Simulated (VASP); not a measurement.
## BiPd with rev-vdW-DF2: from relaxation to properties

How well does rev-vdW-DF2 reproduce what experiment finds for BiPd? The cell is relaxed first, and properties follow on it. The steps: full relaxation (rev-vdW-DF2), second relaxation, single point with fields (rev-vdW-DF2), bands along the symmetry lines (rev-vdW-DF2), density of states (rev-vdW-DF2) and zone-centre phonons (rev-vdW-DF2). The start is a computed cell from the Materials Project.

Program: VASP 6.6.1. Level of theory: rev-vdW-DF2; plane waves and PAW (Bi_d, Pd). Results are calculated unless marked as measured.

**What experiment says.**

For BiPd, monoclinic alpha-BiPd (crushed self-flux grown crystal, 300 K), “Weak ferromagnetism in non-centrosymmetric BiPd 4K superconductor” (2015, arxiv:1510.03217) gives, by powder X-ray diffraction: lattice constant a 5.62 ± 0.01 Å [crushed flux-grown crystal; traces of fcc Pd seen in electron diffraction]; lattice constant b (b (unique axis)) 10.66 ± 0.02 Å [crushed flux-grown crystal; traces of fcc Pd seen in electron diffraction]; lattice constant c 5.67 ± 0.01 Å [crushed flux-grown crystal; traces of fcc Pd seen in electron diffraction].

This is a report of a sequence of runs, with most program output left out.

## 1. The structure

Before any relaxation, the start is as follows. It takes space group P2_1 (No. 4, monoclinic). The conventional cell has a = 5.734 Å, b = 10.852 Å, c = 5.750 Å, α = 90.00°, β = 101.10°, γ = 90.00°. Nearest to Bi lie 6 Pd at 2.90 to 3.12 Å. Nearest to Bi lie 7 Pd at 2.92 to 3.00 Å. Bi has 6 Pd at 2.89 to 3.12 Å nearest. Nearest to Bi lie 7 Pd at 2.91 to 3.00 Å. Pd has 6 Bi at 2.89 to 3.00 Å and 3 Pd at 2.89 to 3.08 Å nearest. Nearest to Pd lie 3 Pd at 2.89 to 3.08 Å and 7 Bi at 2.92 to 3.12 Å. Farther neighbours are not listed.

Structure file:

```cif
data_structure
_symmetry_space_group_name_H-M 'P2_1'
_symmetry_Int_Tables_number 4
_cell_length_a 5.7343
_cell_length_b 10.8522
_cell_length_c 5.7502
_cell_angle_alpha 90.000
_cell_angle_beta 101.102
_cell_angle_gamma 90.000
_cell_volume 351.14
loop_
_atom_site_label
_atom_site_type_symbol
_atom_site_symmetry_multiplicity
_atom_site_Wyckoff_symbol
_atom_site_fract_x
_atom_site_fract_y
_atom_site_fract_z
_atom_site_occupancy
Bi1 Bi 2 a 0.11314 0.28720 0.15141 1
Bi2 Bi 2 a 0.64055 0.29250 0.60317 1
Bi3 Bi 2 a 0.11670 0.50904 0.65643 1
Bi4 Bi 2 a 0.64930 0.50493 0.10535 1
Pd1 Pd 2 a 0.17045 0.55927 0.17596 1
Pd2 Pd 2 a 0.59766 0.56652 0.59136 1
Pd3 Pd 2 a 0.84266 0.73535 0.33222 1
Pd4 Pd 2 a 0.40627 0.73030 0.91217 1
```

## 2. Full relaxation (rev-vdW-DF2)

The start need not lie at this functional's minimum. ISIF = 3 frees volume, shape and positions, and EDIFFG sets the threshold on forces and stress at which the search stops. rev-vdW-DF2 revises the exchange of vdW-DF2 for solids. LUSE_VDW switches on a nonlocal correlation term for dispersion.

INCAR reads:

```
SYSTEM = BiPd
PREC = Accurate
ENCUT = 400
EDIFF = 1E-06
NELM = 100
ISMEAR = 1
SIGMA = 0.2
LREAL = .FALSE.
ALGO = Normal
GGA = MK
AGGAC = 0
LUSE_VDW = .TRUE.
PARAM1 = 0.1234
PARAM2 = 0.711357
ZAB_VDW = -1.8867
LASPH = .TRUE.
NBANDS = 124
LORBIT = 11
LWAVE = .FALSE.
LCHARG = .FALSE.
KPAR = 4
NCORE = 2
IBRION = 2
NSW = 60
ISIF = 3
EDIFFG = -0.01
```

POSCAR reads:

```
BiPd
1.0
    5.7343090000      0.0000000000      0.0000000000
    0.0000000000     10.8522410000      0.0000000000
   -1.1072120000      0.0000000000      5.6425470000
Bi Pd
8 8
Direct
    0.1131380000      0.2872020000      0.1514080000
    0.8868620000      0.7872020000      0.8485920000
    0.6405480000      0.2924960000      0.6031730000
    0.3594520000      0.7924960000      0.3968270000
    0.1166970000      0.5090370000      0.6564280000
    0.8833030000      0.0090370000      0.3435720000
    0.6493040000      0.5049290000      0.1053480000
    0.3506960000      0.0049290000      0.8946520000
    0.1704540000      0.5592690000      0.1759610000
    0.8295460000      0.0592690000      0.8240390000
    0.5976560000      0.5665190000      0.5913620000
    0.4023440000      0.0665190000      0.4086380000
    0.8426570000      0.7353460000      0.3322250000
    0.1573430000      0.2353460000      0.6677750000
    0.4062660000      0.7303040000      0.9121690000
    0.5937340000      0.2303040000      0.0878310000
```

KPOINTS reads:

```
Automatic mesh
0
Gamma
4 2 4
0 0 0
```

PAW data sets: Bi_d and Pd (PBE family, release 64).

On the command line:

```bash
mpirun -np 8 vasp_std
```

Wall time 42 min (8 MPI ranks of AMD EPYC 7R43, shared host); peak memory 5.3 GiB; 4.5 h of CPU time.

The k-mesh is coarse for a metal. The PAW data sets were made with PBE, which is usual practice but a small mismatch for other functionals. The run keeps the 2 symmetry operations of its start, so it cannot find a distortion of lower symmetry.

Step by step:

```csv
step,energy less that of the first step (eV),largest force (eV/Å),pressure (GPa),volume (Å³)
1,0.0000,0.0834,-2.36,351.14
2,-0.0007,0.2130,2.64,334.96
3,-0.0634,0.1204,0.02,342.87
4,-0.0634,0.1212,0.06,342.71
5,-0.0679,0.0943,0.06,342.55
6,-0.0735,0.0492,0.09,342.06
7,-0.0750,0.0414,-0.15,342.81
8,-0.0751,0.0384,-0.22,343.08
9,-0.0761,0.0317,-0.16,342.78
10,-0.0767,0.0300,0.06,342.16
11,-0.0767,0.0291,0.04,342.26
12,-0.0770,0.0276,0.02,342.30
13,-0.0776,0.0253,-0.01,342.43
14,-0.0781,0.0386,-0.07,342.67
15,-0.0785,0.0369,0.01,342.35
16,-0.0786,0.0346,0.13,341.95
17,-0.0789,0.0300,0.11,342.00
18,-0.0794,0.0156,0.06,342.13
19,-0.0790,0.0233,-0.06,342.41
20,-0.0794,0.0130,0.01,342.22
21,-0.0795,0.0110,0.01,342.27
22,-0.0796,0.0082,-0.02,342.42
```

```csv
cell as run,before,after,change
a (Å),5.734,5.697,-0.6 %
b (Å),10.852,10.740,-1.0 %
c (Å),5.750,5.702,-0.8 %
β (°),101.10,101.06,-0.0 %
volume (Å³/atom),21.95,21.40,-2.5 %
```

The atoms that moved most (Å, as changes of fractional coordinates times the final cell):

```csv
atom,dx,dy,dz,length
Pd13,-0.040,-0.004,-0.033,0.053
Pd14,0.040,-0.004,0.033,0.053
Bi8,0.009,-0.024,0.035,0.043
Bi7,-0.009,-0.024,-0.035,0.043
Bi4,-0.031,0.014,0.024,0.042
Bi3,0.031,0.014,-0.024,0.042
Pd11,-0.026,-0.001,-0.030,0.040
Pd12,0.026,-0.001,0.030,0.040
```

The relaxed structure:

```cif
data_structure
_symmetry_space_group_name_H-M 'P 1'
_symmetry_Int_Tables_number 1
_cell_length_a 5.6974
_cell_length_b 10.7402
_cell_length_c 5.7017
_cell_angle_alpha 90.000
_cell_angle_beta 101.059
_cell_angle_gamma 90.000
_cell_volume 342.41
loop_
_atom_site_label
_atom_site_type_symbol
_atom_site_fract_x
_atom_site_fract_y
_atom_site_fract_z
_atom_site_occupancy
Bi1 Bi 0.11398 0.28808 0.15686 1
Bi2 Bi 0.88602 0.78808 0.84314 1
Bi3 Bi 0.64520 0.29380 0.59883 1
Bi4 Bi 0.35480 0.79380 0.40117 1
Bi5 Bi 0.11434 0.50808 0.65768 1
Bi6 Bi 0.88566 0.00808 0.34232 1
Bi7 Bi 0.64653 0.50271 0.09916 1
Bi8 Bi 0.35347 0.00271 0.90084 1
Pd9 Pd 0.16739 0.56109 0.17506 1
Pd10 Pd 0.83261 0.06109 0.82494 1
Pd11 Pd 0.59212 0.56639 0.58600 1
Pd12 Pd 0.40788 0.06639 0.41400 1
Pd13 Pd 0.83441 0.73494 0.32626 1
Pd14 Pd 0.16559 0.23494 0.67374 1
Pd15 Pd 0.40809 0.73001 0.91446 1
Pd16 Pd 0.59191 0.23001 0.08554 1
```

This step gave:

* electrons: 200
* bands: 124
* irreducible k-points: 20
* symmetry operations: 2
* free energy (TOTEN): -33.96 eV
* energy at zero smearing: -33.95 eV
* Fermi energy: 9.378 eV
* pressure: -0.02179 GPa
* metallic: yes
* SCF cycles over all ionic steps: 172

It ends with a largest force of 0.008 eV/Å and a pressure of -0.02 GPa.

## 3. Second relaxation

A relaxation keeps the plane waves of the cell it began with, so it is repeated from the new cell, on a basis made for it.

INCAR is that of step 2.

POSCAR reads:

```
BiPd
1.0
    5.6973817062      0.0000000000      0.0032385482
    0.0000000000     10.7402279680      0.0000000000
   -1.0969154330      0.0000000000      5.5951992080
Bi Pd
8 8
Direct
    0.1139785914      0.2880767290      0.1568619873
    0.8860214086      0.7880767290      0.8431380127
    0.6451971869      0.2938042056      0.5988312722
    0.3548028131      0.7938042056      0.4011687278
    0.1143442213      0.5080828699      0.6576830584
    0.8856557787      0.0080828699      0.3423169416
    0.6465252287      0.5027147116      0.0991597131
    0.3534747713      0.0027147116      0.9008402869
    0.1673941394      0.5610873228      0.1750567673
    0.8326058606      0.0610873228      0.8249432327
    0.5921233754      0.5663929680      0.5859963778
    0.4078766246      0.0663929680      0.4140036222
    0.8344113674      0.7349367156      0.3262646938
    0.1655886326      0.2349367156      0.6737353062
    0.4080901913      0.7300064774      0.9144580005
    0.5919098087      0.2300064774      0.0855419995
```

KPOINTS is that of step 2.

On the command line:

```bash
mpirun -np 8 vasp_std
```

Elapsed: 3.8 min, on 8 MPI ranks; peak memory 5.2 GiB.

Little changed from the start: no atom moved by 0.005 Å and no cell edge by 0.1 %.

Numbers from this step:

```
free energy (TOTEN)             : -33.95 eV
energy at zero smearing         : -33.94 eV
Fermi energy                    : 9.405 eV
pressure                        : 0.06636 GPa
SCF cycles over all ionic steps : 22
```

It ends with a largest force of 0.008 eV/Å and a pressure of 0.07 GPa.

## 4. Single point with fields (rev-vdW-DF2)

A single point on the relaxed cell gives a clean self-consistent state, with density, ELF and potential written out.

INCAR: that of step 3 with these lines changed.

```diff
@@ -19,8 +19,6 @@
 LWAVE = .FALSE.
-LCHARG = .FALSE.
-KPAR = 4
+LCHARG = .TRUE.
 NCORE = 2
-IBRION = 2
-NSW = 60
-ISIF = 3
-EDIFFG = -0.01
+ISIF = 2
+LELF = .TRUE.
+LVHAR = .TRUE.
```

POSCAR reads:

```
BiPd
1.0
    5.6943111108      0.0000000000      0.0036469384
    0.0000000000     10.7328846351      0.0000000000
   -1.0959212094      0.0000000000      5.5917222785
Bi Pd
8 8
Direct
    0.1140046082      0.2880919369      0.1568742260
    0.8859953918      0.7880919369      0.8431257740
    0.6452238251      0.2937806157      0.5988864561
    0.3547761749      0.7937806157      0.4011135439
    0.1143581375      0.5080727137      0.6576688885
    0.8856418625      0.0080727137      0.3423311115
    0.6465042895      0.5027237630      0.0992131098
    0.3534957105      0.0027237630      0.9007868902
    0.1673573345      0.5610908741      0.1750307134
    0.8326426655      0.0610908741      0.8249692866
    0.5921772042      0.5663972950      0.5860278242
    0.4078227958      0.0663972950      0.4139721758
    0.8343935474      0.7349451923      0.3262438094
    0.1656064526      0.2349451923      0.6737561906
    0.4080401313      0.7299996092      0.9144166053
    0.5919598687      0.2299996092      0.0855833947
```

KPOINTS is that of step 3.

On the command line:

```bash
mpirun -np 8 vasp_std
```

Elapsed: 1.7 min, on 8 MPI ranks; peak memory 2.3 GiB; 14 min of CPU time.

Numbers from this step:

```
SCF cycles          : 15
free energy (TOTEN) : -33.94 eV
pressure            : 0.09747 GPa
```

Valence electrons inside each PAW sphere by angular momentum. Sphere charges, by row:

```csv
atom,s (e),p (e),d (e),tot (e)
Bi1,1.531,1.285,9.946,12.76
Bi2,1.531,1.285,9.946,12.76
Bi3,1.52,1.314,9.952,12.79
Bi4,1.52,1.314,9.952,12.79
Bi5,1.531,1.285,9.946,12.76
Bi6,1.531,1.285,9.946,12.76
Bi7,1.52,1.314,9.952,12.79
Bi8,1.52,1.314,9.952,12.79
Pd9,0.42,0.372,8.638,9.429
Pd10,0.42,0.372,8.638,9.429
Pd11,0.422,0.38,8.639,9.442
Pd12,0.422,0.38,8.639,9.442
Pd13,0.42,0.372,8.638,9.429
Pd14,0.42,0.372,8.638,9.429
Pd15,0.422,0.379,8.64,9.441
Pd16,0.422,0.379,8.64,9.441
```

Electrostatic potential energy in the ab plane at fractional z = 0.086, with atoms of Bi and Pd within 0.2 Å of it. With pseudopotentials it is smooth inside the atoms' cores, unlike the true potential.

Ten even steps from '_' (-72 eV) to '@' (3 eV), each cell a mean:
```
@@@@@@@@@@%%%%%%@@@@@@@@@@@@@@@@
@@@@@@@@@@@@@@@@@@@@@@@@@@@@@@@@
@@@@@@@@@@@@@@@@@@@@@@@@@@@@@@@@
@@@@@@@@@@@@@@@@@@@@@@@@@@@@@@@@
@@@@@@@@@@@@@@@@@@@@@@@@@@@@@@@@
@@@@@@@@@@@@%%%%@@@@@@@@@@@@@@@@
@@@@@@@@@@@@%%##%%@@@@@@@@@@@@@@
@@@@@@@@@@@@@@@@@@@@@@@@@@@@@@@@
@@%%##%%@@@@@@@@@@@@@@@@@@@@@@@@
%%++--==**@@@@@@%%##**##%%@@@@@@
##--::--++@@@@%%++..__..==%%@@@@
%%**==++##@@@@##::______..##@@@@
@@@@%%@@@@@@@@%%==______--##@@@@
@@@@@@@@@@@@@@@@##++--==##@@@@@@
%%%%%%@@@@@@@@@@@@@@%%@@@@@@@@@@
==::::++%%@@@@@@@@@@@@@@@@@@@@%%
..____::##@@@@%%**++++%%@@@@@@**
..____::##@@@@**::....==%%@@@@**
**====**%%@@@@++..____--##@@@@%%
@@%%%%@@@@@@@@##==::--**@@@@@@@@
@@@@@@@@@@@@@@@@%%%%%%@@@@@@@@@@
@@@@@@@@@@@@@@@@@@@@@@@@@@@@@@@@
@@@@@@@@@@%%%%%%@@@@@@@@@@@@@@@@
@@@@@@@@@@%%##%%@@@@@@@@@@@@@@@@
```
Columns run along a (5.7 Å; values clipped at the 3rd and 97th percentile), rows up along b (10.7 Å). Atoms in or near the plane, at fractional coordinates: Bi at (0.65, 0.50), Pd at (0.59, 0.23).

ELF in the ab plane at fractional z = 0.086, with atoms of Bi and Pd within 0.2 Å of it. It is the smooth field of the valence electrons, not physical close to the nuclei.

Ten even steps from '_' (0.00) to '@' (0.54), each cell a mean:
```
--::::==**%%%%##**==::--==++++==
::....--++******==::..::--------
::....::--======--::....::------
==::::::----------::::::--======
++--::--========--------==++++**
++==----==========------==++++++
==------==========------======++
----------========--------------
==========------====++====------
==--::::======++**##%%%%**++==--
++::....====++**@@##**##@@##++==
====--==++==++%%%%==##==%%@@**==
============++##@@**++++@@%%++==
++++++====----**%%@@@@@@@@**====
##%%%%**++--::==++**####**==--++
@@@@@@@@##++----============++%%
##++++%%@@++================**@@
%%++**%%%%++====..____--====**@@
@@@@@@%%**======______::====++##
++****++==----==--..::====--==++
----::::::--============--------
--::::::==++++++==------======--
--::::==++**##**++==--====++++==
--::--++##%%%%%%**==--==++++++++
```
Columns run along a (5.7 Å), rows up along b (10.7 Å). Atoms in or near the plane, at fractional coordinates: Bi at (0.65, 0.50), Pd at (0.59, 0.23).

Valence density in the ab plane at fractional z = 0.086, with atoms of Bi and Pd within 0.2 Å of it. It is the smooth field of the valence electrons, not physical close to the nuclei.

Ten steps, logarithmic in the rise over the least value, from '0' (0.1 e/Å³) to '9' (9.0 e/Å³), each cell a mean:
```
0001233321011111
0000122210000110
0000011100000010
1000011100001111
1100122221111222
1111123332112222
1111234432112222
1112223322111111
2344322222221111
4666532234443212
4677532357875322
3565422369997422
2233211368986321
1221101235654211
3332100122322112
5665311122221123
7887422355542224
7886423578763224
4654323578864223
2222112467753111
1000011234322111
0000112222111111
1001233321112221
1001234321112221
```
Columns run along a (5.7 Å), rows up along b (10.7 Å). Atoms in or near the plane, at fractional coordinates: Bi at (0.65, 0.50), Pd at (0.59, 0.23).

In this run the pressure is 0.10 GPa, small enough to go on.

## 5. Bands along the symmetry lines (rev-vdW-DF2)

Levels along the symmetry lines show where the bands peak and cross; KPOINTS_OPT computes them in the converged potential.

INCAR: that of step 4 with these lines changed.

```diff
@@ -16,9 +16,7 @@
 LASPH = .TRUE.
-NBANDS = 124
+NBANDS = 144
 LORBIT = 11
 LWAVE = .FALSE.
-LCHARG = .TRUE.
+LCHARG = .FALSE.
+KPAR = 4
 NCORE = 2
-ISIF = 2
-LELF = .TRUE.
-LVHAR = .TRUE.
```

POSCAR is that of step 4.

KPOINTS is that of step 4.

KPOINTS_OPT reads:

```
Line mode
12
Line-mode
Reciprocal
  0.00000000   0.00000000   0.00000000 GAMMA
  0.00000000   0.00000000   0.50000000 Y

  0.00000000   0.00000000   0.50000000 Y
 -0.41963411   0.00000000   0.58049840 H

 -0.41963411   0.00000000   0.58049840 H
 -0.50000000   0.00000000   0.50000000 C

 -0.50000000   0.00000000   0.50000000 C
 -0.50000000   0.50000000   0.50000000 E

 -0.50000000   0.50000000   0.50000000 E
 -0.58036589   0.50000000   0.41950160 M1

 -0.58036589   0.50000000   0.41950160 M1
 -0.50000000   0.50000000   0.00000000 A

 -0.50000000   0.50000000   0.00000000 A
 -0.50000000   0.00000000   0.00000000 X

 -0.50000000   0.00000000   0.00000000 X
 -0.58036589   0.00000000   0.41950160 H1

 -0.41963411   0.50000000   0.58049840 M
  0.00000000   0.50000000   0.50000000 D

  0.00000000   0.50000000   0.50000000 D
  0.00000000   0.50000000   0.00000000 Z

  0.00000000   0.00000000   0.50000000 Y
  0.00000000   0.50000000   0.50000000 D
```

On the command line:

```bash
mpirun -np 8 vasp_std
```

The job ended after 8.5 min (8 MPI ranks; peak memory 5.5 GiB; 67 min of CPU time).

Within 0.02 Å the cell has space group P2_1/c; at a tight tolerance a small distortion makes it P2_1. Spin-orbit coupling is off here; with elements this heavy it splits and shifts levels by tenths of an eV or more.

Numbers from this step:

```
bands    : 144
pressure : 0.09780 GPa
```

The electronic bands at the labelled points (eV, zero at the Fermi level; # counts the bands kept):

```csv
point,#49,#50,#51,#52,#53,#54,#55,#56
Γ,-1.44,-1.31,-1.27,-0.67,0.24,0.40,0.46,0.79
0.45 of the way,-1.09,-1.08,-0.95,-0.80,0.06,0.33,0.69,0.74
Y,-1.05,-1.05,-0.56,-0.55,-0.05,-0.05,0.44,0.45
0.55 of the way,-0.79,-0.79,-0.27,-0.24,0.09,0.48,1.11,1.50
H,-0.39,-0.38,-0.30,0.30,1.17,1.87,1.92,2.56
0.55 of the way,-0.30,-0.26,-0.12,0.22,1.66,2.20,2.25,2.61
C,-0.26,-0.26,0.07,0.08,2.03,2.03,2.43,2.44
0.45 of the way,0.01,0.01,0.34,0.34,1.93,1.93,2.06,2.07
E,0.85,0.85,0.95,0.95,1.15,1.15,1.24,1.24
0.45 of the way,0.79,0.79,0.96,0.96,1.07,1.07,1.33,1.33
M1,0.65,0.65,0.84,0.84,0.96,0.96,1.48,1.48
0.55 of the way,-0.45,-0.45,0.01,0.01,0.69,0.69,1.02,1.02
A,-0.64,-0.64,-0.43,-0.43,0.05,0.05,0.56,0.56
0.45 of the way,-0.77,-0.67,-0.41,-0.39,-0.16,-0.16,0.10,0.51
X,-1.04,-1.00,-0.76,-0.64,-0.28,-0.15,0.18,0.51
0.45 of the way,-0.79,-0.72,-0.39,-0.29,-0.19,0.31,0.68,1.17
H1,-0.39,-0.38,-0.30,0.30,1.17,1.87,1.92,2.56
jump to M,0.65,0.65,0.84,0.84,0.96,0.96,1.48,1.48
0.45 of the way,-0.06,-0.06,0.04,0.04,0.94,0.94,1.02,1.02
D,-0.49,-0.49,-0.18,-0.18,0.07,0.07,0.34,0.34
0.45 of the way,-0.82,-0.82,-0.69,-0.69,-0.09,-0.09,0.48,0.48
Z,-1.45,-1.45,-1.25,-1.25,0.27,0.27,0.56,0.56
jump to Y,-1.05,-1.05,-0.56,-0.55,-0.05,-0.05,0.44,0.45
0.55 of the way,-0.55,-0.55,-0.45,-0.44,0.04,0.05,0.31,0.32
D,-0.49,-0.49,-0.18,-0.18,0.07,0.07,0.34,0.34
```

Of the projections kept (Bi, Pd), the largest for each band there; the rest of the weight can lie on other orbitals:

```csv
point,#49,#50,#51,#52,#53,#54,#55,#56
Γ,Pd 0.77,Pd 0.87,Pd 0.83,Bi 0.57,Pd 0.51,Bi 0.50,Bi 0.52,Pd 0.52
Y,Pd 0.74,Pd 0.74,Pd 0.78,Pd 0.78,Pd 0.64,Pd 0.64,Bi 0.61,Bi 0.61
H,Pd 0.70,Pd 0.75,Pd 0.70,Pd 0.56,Pd 0.54,Bi 0.55,Bi 0.59,Bi 0.59
C,Pd 0.71,Pd 0.71,Pd 0.65,Pd 0.65,Bi 0.53,Bi 0.53,Bi 0.61,Bi 0.62
E,Bi 0.50,Bi 0.50,Bi 0.54,Bi 0.54,Bi 0.50,Bi 0.50,Bi 0.52,Bi 0.52
M1,Pd 0.52,Pd 0.52,Pd 0.51,Pd 0.51,Bi 0.52,Bi 0.52,Bi 0.59,Bi 0.59
```

There is no gap at this level.

(Continued in part 2 of 2.)

[Lines on the potential files, build, host, timing and source positions are cut from VASP's logs without a mark.]

[Logs are printed without paths, hosts, clocks, repeated set-up lines and the standing remarks that a program may print on its own settings, such as how far it seeks lower states.]

[Hosts, paths, dates, database ids (printed as entryN), source tags and the programs' standing remarks are cut or masked in the printed files.]

[A measured line is paired with the nearest computed mode of its activity, which favours agreement.]

[In band tables of VASP the shares of atoms and orbitals are scaled to a sum of 1 inside the atoms' spheres.]
